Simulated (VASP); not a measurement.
# Gap, carriers and strain in Ca2Ge, part 5 of 9

Wanted: where the band edges of Ca2Ge lie, how heavy the carriers are and how strain moves the gap. The start is a computed cell from the Materials Project.

VASP 6.6.1, plane waves and PAW; the level of theory is named at each step.

So far, least gap on mesh and path (eV): step 3 (bands on a dense mesh, LDA) 0.545; step 5 (bands with spin-orbit coupling, LDA, spin-orbit coupling) 0.512.

### 7. Dielectric tensor, Born charges and zone-centre modes (continued)

Level of this step: LDA; plane waves and PAW (Ca_sv, Ge_d) (VASP).

OUTCAR, selected parts (step 7):

```text
   k-points           NKPTS =     47   k-points in BZ     NKDIM =     47   number of bands    NBANDS=     23

   NELECT =      34.0000    total number of electrons

  Total       -1.5173413     -1.5173413     -1.5173413      0.0000000      0.0000000      0.0000000
  in kB      -26.1900660    -26.1900660    -26.1900660      0.0000000      0.0000000      0.0000000
  external PRESSURE =     -26.1900660 kB  Pullay stress =       0.0000000 kB

 POSITION                                       TOTAL-FORCE (eV/Angst)
 -----------------------------------------------------------------------------------
      5.39056      5.39056      5.39056         0.000000      0.000000      0.000000
      1.79685      1.79685      1.79685        -0.000000     -0.000000     -0.000000
      0.00000      0.00000      0.00000         0.000000      0.000000      0.000000
 -----------------------------------------------------------------------------------
    total drift:                                0.000000      0.000000      0.000000

 MACROSCOPIC STATIC DIELECTRIC TENSOR (including local field effects in DFT)
 ------------------------------------------------------
          12.922500    -0.000000     0.000000
          -0.000000    12.922500     0.000000
           0.000000     0.000000    12.922500
 ------------------------------------------------------

 PIEZOELECTRIC TENSOR (including local field effects)  for field in x, y, z        (C/m^2)
          XX          YY          ZZ          XY          YZ          ZX
  --------------------------------------------------------------------------------
  x     0.00000     0.00000     0.00000     0.00000     0.00000     0.00000
  y     0.00000     0.00000     0.00000     0.00000     0.00000     0.00000
  z     0.00000     0.00000     0.00000     0.00000     0.00000     0.00000

 BORN EFFECTIVE CHARGES (including local field effects) (in |e|, cummulative output)
 ---------------------------------------------------------------------------------
 ion    1
    1     1.83724     0.00000     0.00000
    2     0.00000     1.83724     0.00000
    3     0.00000     0.00000     1.83724
 ion    2
    1     1.83724     0.00000     0.00000
    2     0.00000     1.83724     0.00000
    3     0.00000     0.00000     1.83724
 ion    3
    1    -3.67449     0.00000     0.00000
    2     0.00000    -3.67449    -0.00000
    3     0.00000     0.00000    -3.67449

 Eigenvectors and eigenvalues of the dynamical matrix
 ----------------------------------------------------

   1 f  =    5.449978 THz    34.243224 2PiTHz  181.791708 cm-1    22.539289 meV
             X         Y         Z           dx          dy          dz
      5.390557  5.390557  5.390557    -0.122634    0.127261   -0.684664
      1.796852  1.796852  1.796852     0.122634   -0.127261    0.684664
      0.000000  0.000000  0.000000     0.000000    0.000000    0.000000

   2 f  =    5.449978 THz    34.243224 2PiTHz  181.791708 cm-1    22.539289 meV
             X         Y         Z           dx          dy          dz
      5.390557  5.390557  5.390557     0.649569    0.271514   -0.065880
      1.796852  1.796852  1.796852    -0.649569   -0.271514    0.065880
      0.000000  0.000000  0.000000     0.000000    0.000000    0.000000

   3 f  =    5.449978 THz    34.243224 2PiTHz  181.791708 cm-1    22.539289 meV
             X         Y         Z           dx          dy          dz
      5.390557  5.390557  5.390557    -0.251040    0.640379    0.163995
      1.796852  1.796852  1.796852     0.251040   -0.640379   -0.163995
      0.000000  0.000000  0.000000     0.000000   -0.000000   -0.000000

   4 f  =    4.441363 THz    27.905908 2PiTHz  148.147930 cm-1    18.367994 meV
             X         Y         Z           dx          dy          dz
      5.390557  5.390557  5.390557     0.432433   -0.223719   -0.059692
      1.796852  1.796852  1.796852     0.432433   -0.223719   -0.059692
      0.000000  0.000000  0.000000    -0.634966    0.328500    0.087649

   5 f  =    4.441363 THz    27.905908 2PiTHz  148.147930 cm-1    18.367994 meV
             X         Y         Z           dx          dy          dz
      5.390557  5.390557  5.390557    -0.084906   -0.035563   -0.481807
      1.796852  1.796852  1.796852    -0.084906   -0.035563   -0.481807
      0.000000  0.000000  0.000000     0.124672    0.052219    0.707464

   6 f  =    4.441363 THz    27.905908 2PiTHz  148.147930 cm-1    18.367994 meV
             X         Y         Z           dx          dy          dz
      5.390557  5.390557  5.390557    -0.215417   -0.435083    0.070076
      1.796852  1.796852  1.796852    -0.215417   -0.435083    0.070076
      0.000000  0.000000  0.000000     0.316309    0.638856   -0.102896

   7 f/i=    0.026328 THz     0.165426 2PiTHz    0.878221 cm-1     0.108885 meV
             X         Y         Z           dx          dy          dz
      5.390557  5.390557  5.390557    -0.505162   -0.063856    0.011017
      1.796852  1.796852  1.796852    -0.505162   -0.063856    0.011017
      0.000000  0.000000  0.000000    -0.688066   -0.086976    0.015006

   8 f/i=    0.026328 THz     0.165426 2PiTHz    0.878221 cm-1     0.108885 meV
             X         Y         Z           dx          dy          dz
      5.390557  5.390557  5.390557    -0.029045    0.145730   -0.487142
      1.796852  1.796852  1.796852    -0.029045    0.145730   -0.487142
      0.000000  0.000000  0.000000    -0.039562    0.198494   -0.663520

   9 f/i=    0.026328 THz     0.165426 2PiTHz    0.878221 cm-1     0.108885 meV
             X         Y         Z           dx          dy          dz
      5.390557  5.390557  5.390557     0.057925   -0.483811   -0.148187
      1.796852  1.796852  1.796852     0.057925   -0.483811   -0.148187
      0.000000  0.000000  0.000000     0.078897   -0.658984   -0.201841

 MACROSCOPIC STATIC DIELECTRIC TENSOR IONIC CONTRIBUTION
 ------------------------------------------------------
           8.588540     0.000000    -0.000000
           0.000000     8.588540     0.000000
          -0.000000     0.000000     8.588540
 ------------------------------------------------------

 ELASTIC MODULI CONTR FROM IONIC RELAXATION (kBar)
 Direction    XX          YY          ZZ          XY          YZ          ZX
 --------------------------------------------------------------------------------
 XX          -0.0000     -0.0000     -0.0000     -0.0000      0.0000     -0.0000
 YY          -0.0000     -0.0000     -0.0000     -0.0000     -0.0000     -0.0000
 ZZ          -0.0000     -0.0000     -0.0000      0.0000     -0.0000     -0.0000
 XY          -0.0000     -0.0000      0.0000     -6.9947      0.0000     -0.0000
 YZ           0.0000     -0.0000     -0.0000      0.0000     -6.9947      0.0000
 ZX          -0.0000     -0.0000     -0.0000     -0.0000      0.0000     -6.9947
 --------------------------------------------------------------------------------

 PIEZOELECTRIC TENSOR IONIC CONTR  for field in x, y, z        (C/m^2)
          XX          YY          ZZ          XY          YZ          ZX
  --------------------------------------------------------------------------------
  x     0.00000     0.00000    -0.00000     0.00000     0.00000     0.00000
  y    -0.00000    -0.00000    -0.00000    -0.00000    -0.00000    -0.00000
  z    -0.00000    -0.00000     0.00000    -0.00000     0.00000    -0.00000

[... 7 parts as in an earlier step ...]

[... 3 further parts left out ...]
```

Energies printed during the response cycles are not total energies of the cell. With a direct gap this small, the dielectric response converges slowly with the mesh, so tensor and charges are uncertain; a mesh that holds the point of the least gap tends to give too large a tensor.

Numbers from this step:

| Property | Result |
| --- | --- |
| bands | 23 |
| irreducible k-points | 47 |
| pressure of the cell | -2.619 GPa |
| largest force of the cell | 0 eV/Å |
| Fermi energy | 2.132 eV |
| valence top at k | 0.5, 0.5, 0 |
| gap on the k-mesh | 0.5454 eV |
| least direct gap on the k-mesh | 0.5454 eV |

Electronic dielectric tensor with local fields:

```
12.92  0.00  0.00
 0.00 12.92  0.00
 0.00  0.00 12.92
```

Ionic part of the static dielectric tensor:

```
8.59 0.00 0.00
0.00 8.59 0.00
0.00 0.00 8.59
```

Born effective charge (e), principal values of the symmetric part by kind of site:

| atom | atoms with these values | low | middle | high | mean |
| --- | --- | --- | --- | --- | --- |
| Ca1 | 2 | 1.84 | 1.84 | 1.84 | 1.84 |
| Ge3 | 1 | -3.67 | -3.67 | -3.67 | -3.67 |

In full for Ge3:

```
-3.67  0.00  0.00
 0.00 -3.67  0.00
 0.00  0.00 -3.67
```

Infrared lines, with heights relative to the strongest:

```csv
position (cm⁻¹),lines merged,"squared mode dipole, relative"
148,3,100
182,3,0.0
```

Transverse limit, no LO-TO splitting. The modes at Γ (shares of kinetic energy by element, %):

| mode | frequency (cm⁻¹) | symmetry | IR | Ca % | Ge % |
| --- | --- | --- | --- | --- | --- |
| 1 | -0.9 | acoustic | 1.2e-5 | 52 | 48 |
| 2 | -0.9 | acoustic | 1.2e-5 | 52 | 48 |
| 3 | -0.9 | acoustic | 1.2e-5 | 52 | 48 |
| 4 | 148.1 | T1u | 0.35 | 48 | 52 |
| 5 | 148.1 | T1u | 0.35 | 48 | 52 |
| 6 | 148.1 | T1u | 0.35 | 48 | 52 |
| 7 | 181.8 | T2g | 0 | 100 | 0 |
| 8 | 181.8 | T2g | 0 | 100 | 0 |
| 9 | 181.8 | T2g | 0 | 100 | 0 |

Displacements in mode 5 (148.1 cm⁻¹), the largest set to 1:
```
Ca1 -0.16 -0.07 -0.92
Ca2 -0.16 -0.07 -0.92
Ge3  0.18  0.07  1.00
```

Displacements in mode 7 (181.8 cm⁻¹), the largest set to 1:
```
Ca1 -0.39  1.00  0.26
Ca2  0.39 -1.00 -0.26
Ge3  0.00  0.00  0.00
```

### 8. Bands on the mesh of the strain series

The unstrained gap is taken on the mesh of the strained cells, so that mesh errors cancel.

Input file INCAR:

```
SYSTEM = Ca2Ge
PREC = Accurate
ENCUT = 410
EDIFF = 1E-06
NELM = 100
ISMEAR = 0
SIGMA = 0.02
LREAL = .FALSE.
ALGO = Normal
GGA = CA
NBANDS = 30
LORBIT = 11
LWAVE = .FALSE.
LCHARG = .FALSE.
KPAR = 4
ISIF = 2
```

Input file POSCAR:

```
Ca2Ge
1.0
    0.0000000000      3.5937050000      3.5937050000
    3.5937050000      0.0000000000      3.5937050000
    3.5937050000      3.5937050000      0.0000000000
Ca Ge
2 1
Direct
    0.7500000000      0.7500000000      0.7500000000
    0.2500000000      0.2500000000      0.2500000000
    0.0000000000      0.0000000000      0.0000000000
```

Input file KPOINTS:

```
Automatic mesh
0
Gamma
8 8 8
0 0 0
```

Input file KPOINTS_OPT:

```
Line mode
16
Line-mode
Reciprocal
  0.00000000   0.00000000   0.00000000 GAMMA
  0.50000000   0.00000000   0.50000000 X

  0.50000000   0.00000000   0.50000000 X
  0.50000000   0.25000000   0.75000000 W

  0.50000000   0.25000000   0.75000000 W
  0.37500000   0.37500000   0.75000000 K

  0.37500000   0.37500000   0.75000000 K
  0.00000000   0.00000000   0.00000000 GAMMA

  0.00000000   0.00000000   0.00000000 GAMMA
  0.50000000   0.50000000   0.50000000 L

  0.50000000   0.50000000   0.50000000 L
  0.62500000   0.25000000   0.62500000 U

  0.62500000   0.25000000   0.62500000 U
  0.50000000   0.25000000   0.75000000 W

  0.50000000   0.25000000   0.75000000 W
  0.50000000   0.50000000   0.50000000 L

  0.50000000   0.50000000   0.50000000 L
  0.37500000   0.37500000   0.75000000 K

  0.62500000   0.25000000   0.62500000 U
  0.50000000   0.00000000   0.50000000 X
```

PAW data sets: Ca_sv and Ge_d (LDA family, release 64).

Run with:

```console
mpirun -np 4 vasp_std
```

Output:

```text
[... set-up lines as in an earlier step ...]
 entering main loop
       N       E                     dE             d eps       ncg     rms          rms(c)
DAV:   1     0.317016645507E+03    0.31702E+03   -0.14590E+04  2046   0.155E+03
DAV:   2     0.292626675110E+02   -0.28775E+03   -0.27605E+03  1770   0.538E+02
DAV:   3    -0.733619869998E+01   -0.36599E+02   -0.36231E+02  2106   0.118E+02
DAV:   4    -0.121819630123E+02   -0.48458E+01   -0.48046E+01  3376   0.353E+01
DAV:   5    -0.122429872433E+02   -0.61024E-01   -0.61012E-01  2050   0.385E+00    0.558E+00
DAV:   6    -0.116456433089E+02    0.59734E+00   -0.54759E-01  2362   0.372E+00    0.287E+00
DAV:   7    -0.115347323869E+02    0.11091E+00   -0.26558E-01  2052   0.265E+00    0.853E-01
DAV:   8    -0.115294210791E+02    0.53113E-02   -0.45259E-02  2430   0.248E+00    0.158E-01
DAV:   9    -0.115286902454E+02    0.73083E-03   -0.49583E-03  2460   0.827E-01    0.990E-02
DAV:  10    -0.115286989906E+02   -0.87452E-05   -0.55895E-04  2092   0.169E-01    0.275E-02
DAV:  11    -0.115286634821E+02    0.35508E-04   -0.65541E-05  2132   0.481E-02    0.134E-02
DAV:  12    -0.115286562382E+02    0.72439E-05   -0.20536E-05  2130   0.338E-02    0.289E-03
DAV:  13    -0.115286563560E+02   -0.11776E-06   -0.22040E-06  1890   0.754E-03
   1 F= -.11528656E+02 E0= -.11528656E+02  d E =-.221115E-12
 Start KPOINTS_OPT (optional k-point list driver)
k-point batch [1-29\160]
       N       E                     dE             ncg
DAV:   1    -0.791343590238E+04   -0.26695E+05     2044
DAV:   2    -0.161122054420E+05   -0.81988E+04     1770
DAV:   3    -0.171933235410E+05   -0.10811E+04     2700
DAV:   4    -0.172659259293E+05   -0.72602E+02     2836
DAV:   5    -0.172677441507E+05   -0.18182E+01     2354
DAV:   6    -0.172677692054E+05   -0.25055E-01     2556
DAV:   7    -0.172677700354E+05   -0.83004E-03     2402
DAV:   8    -0.172677700568E+05   -0.21405E-04     2474
DAV:   9    -0.172677700571E+05   -0.31114E-06     1422
[...]
k-point batch [146-160\160]
       N       E                     dE             ncg
DAV:   1     0.740461961250E+04   -0.17031E+05     1046
DAV:   2     0.325947203118E+04   -0.41451E+04      922
DAV:   3     0.272574993175E+04   -0.53372E+03     1346
DAV:   4     0.268608514782E+04   -0.39665E+02     1492
DAV:   5     0.268515550997E+04   -0.92964E+00     1196
DAV:   6     0.268514563711E+04   -0.98729E-02     1246
DAV:   7     0.268514526060E+04   -0.37651E-03     1242
DAV:   8     0.268514525189E+04   -0.87057E-05     1274
DAV:   9     0.268514525175E+04   -0.13910E-06      714
```

Wall time 2 min (4 MPI ranks of AMD EPYC 7R43, shared host); peak memory 0.8 GiB.

OUTCAR, selected parts (step 8):

```text
   k-points           NKPTS =     29   k-points in BZ     NKDIM =     29   number of bands    NBANDS=     30

   NELECT =      34.0000    total number of electrons

 E-fermi :   2.0934

 k-point     1 :       0.0000    0.0000    0.0000
  band No.  band energies     occupation
    ...
     13     -19.4492      2.00000
     14      -5.2990      2.00000
     15       1.6012      2.00000
     16       1.6012      2.00000
     17       1.6012      2.00000
     18       3.1856      0.00000
     19       3.8122      0.00000
     20       3.8122      0.00000
     21       6.9556      0.00000
     22       6.9556      0.00000
    ...

  Total       -1.5202581     -1.5202581     -1.5202581      0.0000000      0.0000000     -0.0000000
  in kB      -26.2404107    -26.2404107    -26.2404107      0.0000000      0.0000000     -0.0000000
  external PRESSURE =     -26.2404107 kB  Pullay stress =       0.0000000 kB

  FREE ENERGIE OF THE ION-ELECTRON SYSTEM (eV)
  ---------------------------------------------------
  free  energy   TOTEN  =       -11.5286563560 eV

  energy  without entropy=      -11.5286563560  energy(sigma->0) =      -11.52865636

[... 9 parts as in an earlier step ...]

[... 8 further parts left out ...]
```

Numbers from this step:

- SCF cycles: 13
- bands: 30
- irreducible k-points: 29
- free energy (TOTEN): -11.53 eV
- Fermi energy: 2.093 eV
- pressure: -2.624 GPa
- least gap on mesh and path: 0.5448 eV
- least direct gap on mesh and path: 0.5448 eV
- valence top at k: 0.5, 0, 0.5
- least direct gap at k: 0.5, 0, 0.5

Electronic bands along the path, in eV, zero at the valence-band top; v1 is the highest filled band, c1 the lowest empty one:

| point | v4 | v3 | v2 | v1 | c1 | c2 | c3 | c4 |
| --- | --- | --- | --- | --- | --- | --- | --- | --- |
| Γ | -7.30 | -0.40 | -0.40 | -0.40 | 1.18 | 1.81 | 1.81 | 4.95 |
| 0.47 of the way | -7.00 | -1.48 | -0.22 | -0.22 | 1.55 | 2.07 | 3.00 | 3.27 |
| X | -6.58 | -1.99 | 0.00 | 0.00 | 0.54 | 1.64 | 2.45 | 3.81 |
| 0.53 of the way | -6.58 | -1.76 | -0.53 | -0.21 | 0.89 | 2.10 | 2.53 | 3.58 |
| W | -6.58 | -1.24 | -1.24 | -0.31 | 1.12 | 2.52 | 2.52 | 3.37 |
| 0.53 of the way | -6.59 | -1.52 | -0.97 | -0.17 | 1.05 | 2.37 | 2.61 | 3.30 |
| K | -6.60 | -1.60 | -0.93 | -0.01 | 0.97 | 2.31 | 2.64 | 3.26 |
| 0.53 of the way | -6.97 | -1.46 | -0.39 | -0.20 | 1.92 | 2.05 | 3.17 | 3.61 |
| Γ | -7.30 | -0.40 | -0.40 | -0.40 | 1.18 | 1.81 | 1.81 | 4.95 |
| 0.47 of the way | -7.07 | -1.34 | -0.26 | -0.26 | 1.97 | 1.97 | 2.62 | 3.80 |
| L | -6.75 | -1.95 | -0.08 | -0.08 | 2.40 | 2.40 | 2.52 | 2.91 |
| 0.53 of the way | -6.68 | -1.71 | -0.70 | -0.04 | 1.53 | 2.58 | 2.73 | 3.17 |
| U | -6.60 | -1.60 | -0.93 | -0.01 | 0.97 | 2.31 | 2.64 | 3.26 |
| 0.47 of the way | -6.59 | -1.52 | -0.97 | -0.17 | 1.05 | 2.37 | 2.61 | 3.30 |
| W | -6.58 | -1.24 | -1.24 | -0.31 | 1.12 | 2.52 | 2.52 | 3.37 |
| 0.53 of the way | -6.68 | -1.70 | -0.70 | -0.08 | 1.55 | 2.52 | 2.89 | 2.99 |
| L | -6.75 | -1.95 | -0.08 | -0.08 | 2.40 | 2.40 | 2.52 | 2.91 |
| 0.53 of the way | -6.68 | -1.71 | -0.70 | -0.04 | 1.53 | 2.58 | 2.73 | 3.17 |
| K | -6.60 | -1.60 | -0.93 | -0.01 | 0.97 | 2.31 | 2.64 | 3.26 |
| jump to U | -6.60 | -1.60 | -0.93 | -0.01 | 0.97 | 2.31 | 2.64 | 3.26 |
| 0.53 of the way | -6.58 | -1.90 | -0.32 | 0.00 | 0.68 | 1.86 | 2.49 | 3.67 |
| X | -6.58 | -1.99 | 0.00 | 0.00 | 0.54 | 1.64 | 2.45 | 3.81 |

Of the projections kept (Ca, Ge), the largest for each band there; the rest of the weight can lie on other orbitals:

| point | v4 | v3 | v2 | v1 | c1 | c2 | c3 | c4 |
| --- | --- | --- | --- | --- | --- | --- | --- | --- |
| Γ | Ge 0.94 | Ge 0.55 | Ge 0.55 | Ge 0.55 | Ge 0.73 | Ca 0.97 | Ca 0.97 | Ca 0.95 |
| X | Ge 0.95 | Ge 0.57 | Ge 0.76 | Ge 0.76 | Ca 0.94 | Ca 0.95 | Ca 1.00 | Ca 1.00 |
| W | Ge 0.95 | Ge 0.61 | Ge 0.61 | Ge 0.74 | Ca 0.75 | Ca 0.94 | Ca 0.94 | Ca 0.97 |
| K | Ge 0.95 | Ge 0.59 | Ge 0.66 | Ge 0.72 | Ca 0.87 | Ca 0.86 | Ca 0.99 | Ca 0.97 |
| Γ | Ge 0.94 | Ge 0.55 | Ge 0.55 | Ge 0.55 | Ge 0.73 | Ca 0.97 | Ca 0.97 | Ca 0.95 |
| L | Ge 0.94 | Ge 0.62 | Ge 0.63 | Ge 0.63 | Ca 0.96 | Ca 0.96 | Ca 0.74 | Ca 0.85 |

The value for the least gap on mesh and path stays at 0.545 eV, as in step 3 (changed since: k-mesh 8×8×8 and points per path segment 16).

[end of part 5 of 9]

[Lines on the potential files, build, host, timing and source positions are cut from VASP's logs without a mark.]

[Logs are printed without paths, hosts, clocks, repeated set-up lines and the standing remarks that a program may print on its own settings, such as how far it seeks lower states.]

[Hosts, paths, dates, database ids (printed as entryN), source tags and the programs' standing remarks are cut or masked in the printed files.]

[In band tables of VASP the shares of atoms and orbitals are scaled to a sum of 1 inside the atoms' spheres.]
